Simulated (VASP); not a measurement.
# LaC2: cell size and functional, part 2 of 2

How much does the relaxed cell of LaC2 depend on the functional? The starting structure is a measured crystal structure from the Crystallography Open Database.

VASP 6.6.1.

Results so far: PBEsol 16.47 Å³ an atom; LDA 16.13 Å³ an atom; PBE 17.07 Å³ an atom.

### Step 5. Relaxation with PBEsol + D3(BJ)

Level of this step: PBEsol with D3(BJ); plane waves and PAW (La, C) (VASP).

D3 with Becke-Johnson damping keeps a finite attraction at short range. This run starts from the cell of an earlier relaxation, which isn't shown; the restart sets up the plane waves anew.

Contents of INCAR:

```
SYSTEM = LaC2
PREC = Accurate
ENCUT = 520
EDIFF = 1E-06
NELM = 100
ISMEAR = 1
SIGMA = 0.1
LREAL = .FALSE.
ALGO = Normal
GGA = PS
IVDW = 12
NBANDS = 15
LORBIT = 11
LWAVE = .FALSE.
LCHARG = .FALSE.
KPAR = 2
IBRION = 2
NSW = 50
ISIF = 3
EDIFFG = -0.01
```

Contents of POSCAR:

```
LaC2
1.0
   -1.9243457211      1.9243457211      3.2496831869
    1.9243457211     -1.9243457211      3.2496831869
    1.9243457211      1.9243457211     -3.2496831869
La C
1 2
Direct
    0.0000000000      0.0000000000      0.0000000000
    0.5996912812      0.5996912812      0.0000000000
    0.4003087188      0.4003087188      0.0000000000
```

Contents of KPOINTS:

```
Automatic mesh
0
Gamma
10 10 10
0 0 0
```

The projector-augmented-wave data sets are La and C (PBE family, release 64).

On the command line:

```sh
$ mpirun -np 2 vasp_std
```

What it wrote:

```text
[banner, memory and clock lines left out]
running    2 mpi-ranks, on    1 nodes
[...]
[... a notice as in an earlier step ...]

 LDA part: xc-table for (Slater+PW92), standard interpolation
 POSCAR, INCAR and KPOINTS ok, starting setup
[...]
entering main loop
       N       E                     dE             d eps       ncg     rms          rms(c)
DAV:   1     0.154642562140E+03    0.15464E+03   -0.71622E+03  3124   0.171E+03
DAV:   2    -0.553613472131E+00   -0.15520E+03   -0.14797E+03  4162   0.256E+02
DAV:   3    -0.261296769051E+02   -0.25576E+02   -0.23636E+02  5241   0.126E+02
DAV:   4    -0.273356753262E+02   -0.12060E+01   -0.11995E+01  4706   0.295E+01
[...]
DAV:  13    -0.250007823184E+02   -0.78151E-05   -0.42702E-05  5631   0.435E-02    0.852E-03
DAV:  14    -0.250007841872E+02   -0.18688E-05   -0.17845E-05  4208   0.324E-02    0.172E-03
DAV:  15    -0.250007843156E+02   -0.12840E-06   -0.15464E-06  3962   0.154E-02
   1 F= -.25767201E+02 E0= -.25766945E+02  d E =-.257672E+02
[...]
reached required accuracy - stopping structural energy minimisation
```

The job ended after 54 s (2 MPI ranks of AMD EPYC 7R43, shared host; peak memory 0.43 GiB; 1.8 min of CPU time).

Parts of OUTCAR (step 5):

```text
 Edisp (eV)   -0.76642

  Total       0.00220     0.00220    -0.01969     0.00000    -0.00000     0.00000
  in kB       0.07315     0.07315    -0.65552     0.00000    -0.00000     0.00000
  external pressure =       -0.17 kB  Pullay stress =        0.00 kB

 POSITION                                       TOTAL-FORCE (eV/Angst)
 -----------------------------------------------------------------------------------
      0.00000      0.00000      0.00000        -0.000000     -0.000000     -0.000000
      0.00000      0.00000      3.89761         0.000000      0.000000     -0.001288
      0.00000      0.00000      2.60175         0.000000      0.000000      0.001288
 -----------------------------------------------------------------------------------
    total drift:                                0.000000      0.000000      0.000000

  FREE ENERGIE OF THE ION-ELECTRON SYSTEM (eV)
  ---------------------------------------------------
  free  energy   TOTEN  =       -25.7672010902 eV

  energy  without entropy=      -25.7664315686  energy(sigma->0) =      -25.76694458

[... 2 parts as in an earlier step ...]

[... 2 further parts left out ...]
[key lines of the parts left out:]
E-fermi :   7.6162
```

With PBEsol + D3(BJ) the relaxed cell holds 16.045 Å³ an atom, -5.35 % against the measured cell, with a = 3.849 Å and c = 6.499 Å. That is -2.57 % from PBEsol. Pressures at 0.985 and 1.015 times this volume, from two more relaxations that aren't shown, give a bulk modulus of 105.5 GPa.

### Step 6. Relaxation with r2SCAN

r2SCAN adds the kinetic-energy density, costs more than a GGA and is run with LASPH.

Edit INCAR of step 5 so:

```diff
@@ -9,4 +9,4 @@
 ALGO = Normal
-GGA = PS
-IVDW = 12
+METAGGA = R2SCAN
+LASPH = .TRUE.
 NBANDS = 15
```

Contents of POSCAR:

```
LaC2
1.0
   -1.9670000000      1.9670000000      3.2860000000
    1.9670000000     -1.9670000000      3.2860000000
    1.9670000000      1.9670000000     -3.2860000000
La C
1 2
Direct
    0.0000000000      0.0000000000      0.0000000000
    0.5970000000      0.5970000000      0.0000000000
    0.4030000000      0.4030000000      0.0000000000
```

KPOINTS is that of step 5.

On the command line:

```sh
$ mpirun -np 2 vasp_std
```

What it wrote:

```text
[banner, memory and clock lines left out]
running    2 mpi-ranks, on    1 nodes
[...]
[... a notice as in an earlier step ...]

 LDA part: xc-table for (None), standard interpolation
 POSCAR, INCAR and KPOINTS ok, starting setup
[...]
entering main loop
       N       E                     dE             d eps       ncg     rms          rms(c)
DAV:   1     0.140820263462E+03    0.14082E+03   -0.73670E+03  3084   0.173E+03
DAV:   2    -0.310864210112E+02   -0.17191E+03   -0.16484E+03  4357   0.268E+02
DAV:   3    -0.567720192151E+02   -0.25686E+02   -0.24290E+02  5234   0.133E+02
DAV:   4    -0.579174296247E+02   -0.11454E+01   -0.11412E+01  4845   0.283E+01
[...]
DAV:  16    -0.506217045988E+02   -0.13170E-04   -0.10745E-04  4543   0.713E-02    0.512E-03
DAV:  17    -0.506217047027E+02   -0.10381E-06   -0.10447E-05  5293   0.246E-02    0.230E-03
DAV:  18    -0.506217047011E+02    0.15525E-08   -0.42674E-07  3062   0.587E-03
   1 F= -.50621705E+02 E0= -.50621511E+02  d E =-.506217E+02
[... from here on, the cycles between the ionic steps are left out ...]
   2 F= -.50357215E+02 E0= -.50357174E+02  d E =0.264490E+00
   3 F= -.50628865E+02 E0= -.50628694E+02  d E =-.716006E-02
   4 F= -.50628942E+02 E0= -.50628774E+02  d E =-.723756E-02
   5 F= -.50628944E+02 E0= -.50628776E+02  d E =-.723900E-02
   6 F= -.50629932E+02 E0= -.50629755E+02  d E =-.987904E-03
 trial-energy change:   -0.000988  1 .order   -0.000994   -0.001803   -0.000186
 step:   0.9203(harm=  0.9176)  dis= 0.00124  next Energy=   -50.629943 (dE=-0.999E-03)
 reached required accuracy - stopping structural energy minimisation
```

The job ended after 16 min (2 MPI ranks; peak memory 0.46 GiB; 33 min of CPU time).

OUTCAR, selected parts (step 6):

```text
  Total        0.0250153      0.0250153     -0.0081298      0.0000000      0.0000000      0.0000000
  in kB        0.7821717      0.7821717     -0.2542012      0.0000000      0.0000000      0.0000000
  external PRESSURE =       0.4367141 kB  Pullay stress =       0.0000000 kB

 POSITION                                       TOTAL-FORCE (eV/Angst)
 -----------------------------------------------------------------------------------
      1.97422      1.97422     -3.28671        -0.000000     -0.000000      0.000000
      0.00000      0.00000      3.93156         0.000000      0.000000      0.005899
      1.97422      1.97422     -0.64485         0.000000      0.000000     -0.005899
 -----------------------------------------------------------------------------------
    total drift:                               -0.000000      0.000000     -0.000000

  FREE ENERGIE OF THE ION-ELECTRON SYSTEM (eV)
  ---------------------------------------------------
  free  energy   TOTEN  =       -50.6299316015 eV

  energy  without entropy=      -50.6294008456  energy(sigma->0) =      -50.62975468

[... 2 parts as in an earlier step ...]

[... 2 further parts left out ...]
[key lines of the parts left out:]
E-fermi :   7.4605
```

With r2SCAN the relaxed cell holds 17.080 Å³ an atom, +0.76 % against the measured cell, with a = 3.948 Å and c = 6.573 Å. That is +3.72 % from PBEsol. Pressures at 0.985 and 1.015 times this volume, from two more relaxations that aren't shown, give a bulk modulus of 93.5 GPa.

### Step 7. Comparison

```tsv
level	volume (Å³/atom)	against the measured cell (%)	a (Å)	c (Å)	bulk modulus (GPa)	pressure left (GPa)	core minutes
PBEsol	16.468	-2.85	3.8888	6.5337	98.5	-0.04	11.1
LDA	16.13	-4.85	3.8588	6.4994	105.2	-0.04	10.9
PBE	17.067	0.68	3.9468	6.5737	88.9	0.06	7.04
PBEsol + D3(BJ)	16.045	-5.35	3.8487	6.4994	105.5	-0.02	14.6
r2SCAN	17.08	0.76	3.9484	6.5734	93.5	0.04	32.7
```

Core minutes are wall time times ranks, summed over the relaxations behind a row (those for a bulk modulus apart), on shared hosts.

### Step 8. Summary of results

| Quantity | Value |
| --- | --- |
| volume, PBEsol | 16.47 Å³/atom |
| volume, LDA | 16.13 Å³/atom |
| volume, PBE | 17.07 Å³/atom |
| volume, PBEsol + D3(BJ) | 16.05 Å³/atom |
| volume, r2SCAN | 17.08 Å³/atom |

What this shows: Across 5 levels the volume of LaC2 spans 6.5 %, from 16.05 Å³ an atom (PBEsol + D3(BJ)) to 17.08 Å³ (r2SCAN). Against the measured volume of the starting structure, PBE comes nearest (+0.7 %) and PBEsol + D3(BJ) lies farthest (-5.3 %). The measured cell holds zero-point expansion and, unless it was taken cold, thermal expansion, which the runs lack, so small differences decide nothing. Adding D3(BJ) to PBEsol changes the volume by -2.6 %. The bulk modulus goes from 88.9 GPa (PBE) to 105.5 GPa (PBEsol + D3(BJ)). LASPH is on in some of these runs and off in others, which adds a little to the differences. All runs keep the symmetry of the start, so they can't find a distortion of lower symmetry. Further runs on this material are not shown.

[Lines on the potential files, build, host, timing and source positions are cut from VASP's logs without a mark.]

[Logs are printed without paths, hosts, clocks, repeated set-up lines and the standing remarks that a program may print on its own settings, such as how far it seeks lower states.]

[Hosts, paths, dates, database ids (printed as entryN), source tags and the programs' standing remarks are cut or masked in the printed files.]
